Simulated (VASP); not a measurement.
# ZrIn3 (I4/mmm) in VASP: notebook, part 2 of 2

VASP 6.6.1. Earlier steps stand in the parts before.

## 4. Single point, PBE

Input file INCAR:

```
ADDGRID = True
ALGO = Normal
EDIFF = 1E-6
ENCUT = 400
GGA = PE
ISIF = 2
ISMEAR = 1
LASPH = True
LCHARG = False
LREAL = False
LWAVE = False
NELM = 100
PREC = Accurate
SIGMA = 0.2
```

Input file KPOINTS:

```
k-points
0
Gamma
  8 8 8
```

Input file POSCAR:

```
ZrIn3
1.0
   -2.1315156524      2.1315156524      4.9351089077
    2.1315156524     -2.1315156524      4.9351089077
    2.1315156524      2.1315156524     -4.9351089077
In Zr
3 1
Direct
    0.5000000000      0.5000000000      0.0000000000
    0.7500000000      0.2500000000      0.5000000000
    0.2500000000      0.7500000000      0.5000000000
    0.0000000000      0.0000000000      0.0000000000
```

Potentials or basis: VASP PAW PBE potentials, release 64 (In, Zr_sv).

Run with:

```
cat potpaw_PBE.64/In/POTCAR potpaw_PBE.64/Zr_sv/POTCAR > POTCAR
mpirun -np 1 vasp_std > vasp.out
```

OUTCAR:

```text
EDIFF = 1E-6
   ENCUT = 400
   GGA = PE
   ISIF = 2
   ISMEAR = 1
   LASPH = True
   LREAL = False
   NELM = 100
   PREC = Accurate

 Found     59 irreducible k-points:

 Following reciprocal coordinates:
            Coordinates               Weight
  0.000000  0.000000  0.000000      1.000000
  0.125000  0.000000  0.000000      8.000000
  0.250000  0.000000  0.000000      8.000000
  0.375000  0.000000 -0.000000      8.000000
  0.500000  0.000000  0.000000      4.000000
  0.125000  0.125000  0.000000      8.000000
   k-points           NKPTS =     59   k-points in BZ     NKDIM =     59   number of bands    NBANDS=     14
   number of dos      NEDOS =    301   number of ions     NIONS =      4
   total plane-waves  NPLWV =  64000
   dimension x,y,z NGX =    40 NGY =   40 NGZ =   40
   dimension x,y,z NGXF=    80 NGYF=   80 NGZF=   80
   ions per type =               3   1
   NGX,Y,Z   is equivalent  to a cutoff of  11.50, 11.50, 11.50 a.u.
   NGXF,Y,Z  is equivalent  to a cutoff of  23.00, 23.00, 23.00 a.u.
 SYSTEM =  unknown system
   PREC   = accura    normal or accurate (medium, high low for compatibility)
   ISTART =      0    job   : 0-new  1-cont  2-samecut
   ICHARG =      2    charge: 1-file 2-atom 10-const
   ISPIN  =      1    spin polarized calculation?
   LNONCOLLINEAR =      F non collinear calculations
   LSORBIT =      F    spin-orbit coupling
   LASPH  =      T    aspherical Exc in radial PAW
   ENCUT  =  400.0 eV  29.40 Ry    5.42 a.u.   9.43  9.43  9.43*2*pi/ulx,y,z
   NELM   =    100;   NELMIN=  2; NELMDL= -5     # of ELM steps
   EDIFF  = 0.1E-05   stopping-criterion for ELM
   LREAL  =      F    real-space projection
   EDIFFG = 0.1E-04   stopping-criterion for IOM
   NSW    =      0    number of steps for IOM
   IBRION =     -1    ionic relax: 0-MD 1-quasi-New 2-CG
   NFREE  =      0    steps in history (QN), initial steepest desc. (CG)
   ISIF   =      2    stress and relaxation
   ISYM   =      2    0-nonsym 1-usesym 2-fastsym
   POTIM  = 0.5000    time-step for ionic-motion
   TEBEG  =    0.0;   TEEND  =   0.0 temperature during run
   PSTRESS=    0.0 pullay stress
   NELECT =      21.0000    total number of electrons
   NUPDOWN=      -1.0000    fix difference up-down
   EMIN   =  10.00;   EMAX   =-10.00  energy-range for DOS
   EFERMI =   0.00;   METHOD = LEGACY
[... 24 lines left out ...]
 number of electron      21.0000000 magnetization

 Free energy of the ion-electron system (eV)
  ---------------------------------------------------
  ext. energy  EPLUGINS =         0.00000000
  ---------------------------------------------------
  free energy    TOTEN  =       -17.05762038 eV

  energy without entropy =      -17.05854245  energy(sigma->0) =      -17.05792773

 E-fermi :   6.9882     XC(G=0): -10.6531

 val. band max:        6.9813003756   @ k =   0.3750   0.1250   0.0000
 cond. band min:       6.9976500413   @ k =   0.1250   0.1250   0.0000
 fundamental gap:      0.0163496657
 Fermi energy:         6.9881856190

 k-point     1 :       0.0000    0.0000    0.0000
  band No.  band energies     occupation
      1     -42.0560      2.00000
      2     -20.1260      2.00000
      3     -20.1260      2.00000
      4     -20.0538      2.00000
      5      -2.6209      2.00000
      6       3.3299      2.00000
      7       4.4386      2.00000
      8       5.8239      2.00000
      9       5.8239      2.00000
     10       5.8689      2.00000
     11       7.0920      0.23919
     12       8.4217     -0.00000
     13       8.9658     -0.00000
     14       8.9658     -0.00000
[... 71 lines left out ...]
      1     -42.0557      2.00000
      2     -20.1305      2.00000
      3     -20.1264      2.00000
      4     -20.0531      2.00000
      5      -2.2217      2.00000
      6       2.6233      2.00000
      7       4.3803      2.00000
      8       5.1780      2.00000
      9       5.6930      2.00000
     10       5.8075      2.00000
     11       6.9977      0.92000
     12       8.7149     -0.00000
     13       9.1171     -0.00000
     14       9.2298     -0.00000

 [... further k-points ...]

------------------------ aborting loop because EDIFF is reached ----------------------------------------

  FORCE on cell =-STRESS in cart. coord.  units (eV):
  Direction    XX          YY          ZZ          XY          YZ          ZX
  --------------------------------------------------------------------------------------
  -------------------------------------------------------------------------------------
  Total        1.1315867      1.1315867      1.0101290      0.0000000     -0.0000000     -0.0000000
  in kB       20.2145754     20.2145754     18.0448649      0.0000000     -0.0000000     -0.0000000
  external PRESSURE =      19.4913386 kB  Pullay stress =       0.0000000 kB

 VOLUME and BASIS-vectors are now :
 -----------------------------------------------------------------------------
  energy-cutoff  :      400.00
  volume of cell :       89.69
      direct lattice vectors                 reciprocal lattice vectors
    -2.131515652  2.131515652  4.935108908     0.000000000  0.234574867  0.101314887
     2.131515652 -2.131515652  4.935108908     0.234574867  0.000000000  0.101314887
     2.131515652  2.131515652 -4.935108908     0.234574867  0.234574867  0.000000000

 POSITION                                       TOTAL-FORCE (eV/Angst)
 -----------------------------------------------------------------------------------
      0.00000      0.00000      4.93511         0.000000      0.000000     -0.000000
      0.00000      2.13152      2.46755        -0.000000      0.000000      0.000000
      2.13152      0.00000      2.46755         0.000000     -0.000000      0.000000
      0.00000      0.00000      0.00000         0.000000      0.000000     -0.000000
 -----------------------------------------------------------------------------------
    total drift:                               -0.000000     -0.000000      0.000000

  FREE ENERGIE OF THE ION-ELECTRON SYSTEM (eV)
  ---------------------------------------------------
  free  energy   TOTEN  =       -17.0576203784 eV

  energy  without entropy=      -17.0585424457  energy(sigma->0) =      -17.05792773
```

OSZICAR:

```text
N       E                     dE             d eps       ncg     rms          rms(c)
DAV:   1     0.107422361180E+03    0.10742E+03   -0.78320E+03  1700   0.103E+03
DAV:   2    -0.114036808709E+02   -0.11883E+03   -0.11712E+03  2048   0.246E+02
DAV:   3    -0.176788662654E+02   -0.62752E+01   -0.61836E+01  3024   0.485E+01
DAV:   4    -0.178154513950E+02   -0.13659E+00   -0.13634E+00  2194   0.688E+00
DAV:   5    -0.178184334381E+02   -0.29820E-02   -0.29817E-02  2672   0.835E-01    0.112E+01
DAV:   6    -0.171874011061E+02    0.63103E+00   -0.30134E+00  2096   0.938E+00    0.484E+00
DAV:   7    -0.170952458102E+02    0.92155E-01   -0.17283E-01  2074   0.235E+00    0.229E+00
DAV:   8    -0.170585860913E+02    0.36660E-01   -0.45298E-02  2020   0.138E+00    0.392E-01
DAV:   9    -0.170578489158E+02    0.73718E-03   -0.55683E-03  2466   0.434E-01    0.186E-01
DAV:  10    -0.170576253855E+02    0.22353E-03   -0.11589E-03  2180   0.222E-01    0.752E-02
DAV:  11    -0.170576205290E+02    0.48565E-05   -0.70268E-05  2050   0.563E-02    0.236E-02
DAV:  12    -0.170576203784E+02    0.15061E-06   -0.91889E-06  2398   0.210E-02
   1 F= -.17057620E+02 E0= -.17057928E+02  d E =0.922067E-03
```

Run time: 59 s. Hardware: 1 thread of Intel Xeon 6975P-C (Granite Rapids), shared host; peak memory 0.48 GiB.

The run converged, but some of its settings lie outside the range that counts as converged, so its numbers aren't taken as properties of the crystal.

What came out:

| Property | Result |
| --- | --- |
| Free energy | -17.0576 eV |
| Pressure | 1.9 GPa |
| Band gap on the k mesh | none (metal or under the smearing width) |

## 5. Single point, PBE

Changes to INCAR since step 4:

```diff
@@ -1,2 +1,2 @@
-ADDGRID = True
+ADDGRID = False
 ALGO = Normal
@@ -7,3 +7,3 @@
 ISMEAR = 1
-LASPH = True
+LASPH = False
 LCHARG = False
```

KPOINTS is that of step 4.

POSCAR is that of step 4.

Potentials or basis: VASP PAW PBE potentials, release 64 (In, Zr_sv).

Run with:

```
cat potpaw_PBE.64/In/POTCAR potpaw_PBE.64/Zr_sv/POTCAR > POTCAR
mpirun -np 1 vasp_std > vasp.out
```

OUTCAR:

```text
EDIFF = 1E-6
   ENCUT = 400
   GGA = PE
   ISIF = 2
   ISMEAR = 1
   LASPH = False
   LREAL = False
   NELM = 100
   PREC = Accurate

 Found     59 irreducible k-points:

 Following reciprocal coordinates:
            Coordinates               Weight
  0.000000  0.000000  0.000000      1.000000
  0.125000  0.000000  0.000000      8.000000
[... 184 lines left out ...]

  FORCE on cell =-STRESS in cart. coord.  units (eV):
  Direction    XX          YY          ZZ          XY          YZ          ZX
  --------------------------------------------------------------------------------------
  -------------------------------------------------------------------------------------
  Total        1.1330396      1.1330396      1.0105941      0.0000000      0.0000000      0.0000000
  in kB       20.2405304     20.2405304     18.0531737      0.0000000      0.0000000      0.0000000
  external PRESSURE =      19.5114115 kB  Pullay stress =       0.0000000 kB

 VOLUME and BASIS-vectors are now :
 -----------------------------------------------------------------------------
  energy-cutoff  :      400.00
  volume of cell :       89.69
      direct lattice vectors                 reciprocal lattice vectors
    -2.131515652  2.131515652  4.935108908     0.000000000  0.234574867  0.101314887
     2.131515652 -2.131515652  4.935108908     0.234574867  0.000000000  0.101314887
     2.131515652  2.131515652 -4.935108908     0.234574867  0.234574867  0.000000000

 POSITION                                       TOTAL-FORCE (eV/Angst)
 -----------------------------------------------------------------------------------
      0.00000      0.00000      4.93511         0.000000      0.000000      0.000000
      0.00000      2.13152      2.46755        -0.000000     -0.000000     -0.000000
      2.13152      0.00000      2.46755         0.000000      0.000000     -0.000000
      0.00000      0.00000      0.00000         0.000000      0.000000      0.000000
 -----------------------------------------------------------------------------------
    total drift:                               -0.000000     -0.000000      0.000000

  FREE ENERGIE OF THE ION-ELECTRON SYSTEM (eV)
  ---------------------------------------------------
  free  energy   TOTEN  =       -17.0574575928 eV

  energy  without entropy=      -17.0583846321  energy(sigma->0) =      -17.05776661
```

stdout:

```text
POSCAR found type information on POSCAR InZr
 POSCAR found :  2 types and       4 ions
 scaLAPACK will be used
 LDA part: xc-table for (Slater+PW92), standard interpolation
 POSCAR, INCAR and KPOINTS ok, starting setup
 FFT: planning ... GRIDC
 FFT: planning ... GRID_SOFT
 FFT: planning ... GRID
 WAVECAR not read
 entering main loop
```

Run time: 35 s. Hardware: 1 thread of Intel Xeon 6975P-C (Granite Rapids), shared host; peak memory 0.27 GiB.

The run converged, but some of its settings lie outside the range that counts as converged, so its numbers aren't taken as properties of the crystal.

Results:

```
Free energy            : -17.0575 eV
Pressure               : 2.0 GPa
Band gap on the k mesh : none (metal or under the smearing width)
```

## 6. Single point, PBE

Input file INCAR:

```
ADDGRID = False
ALGO = Normal
EDIFF = 1E-4
ENCUT = 400
GGA = PE
ISIF = 2
ISMEAR = 1
LASPH = True
LCHARG = False
LREAL = Auto
LWAVE = False
NELM = 100
PREC = Normal
SIGMA = 0.2
```

KPOINTS is that of step 5.

POSCAR is that of step 5.

Potentials or basis: VASP PAW PBE potentials, release 64 (In, Zr_sv).

Run with:

```
cat potpaw_PBE.64/In/POTCAR potpaw_PBE.64/Zr_sv/POTCAR > POTCAR
mpirun -np 1 vasp_std > vasp.out
```

Wall time 24 s (1 thread of Intel Xeon 6975P-C (Granite Rapids), shared host); peak memory 0.18 GiB.

These settings aren't checked as converged: the numbers below hold their error.

Results:

```
Free energy            : -17.0613 eV
Pressure               : 2.0 GPa
Band gap on the k mesh : none (metal or under the smearing width)
```

## 7. The reference run

An earlier run on the cell as given: functional PBE; potentials or basis VASP PAW PBE potentials, release 64 (In_d, Zr_sv); cutoff 520 eV; k mesh 9 × 9 × 9; occupations fermi-dirac, width 0.05 eV; no spin polarisation.

* Pressure: 1.6 GPa
* Band gap on the k mesh: none (metal or under the smearing width)
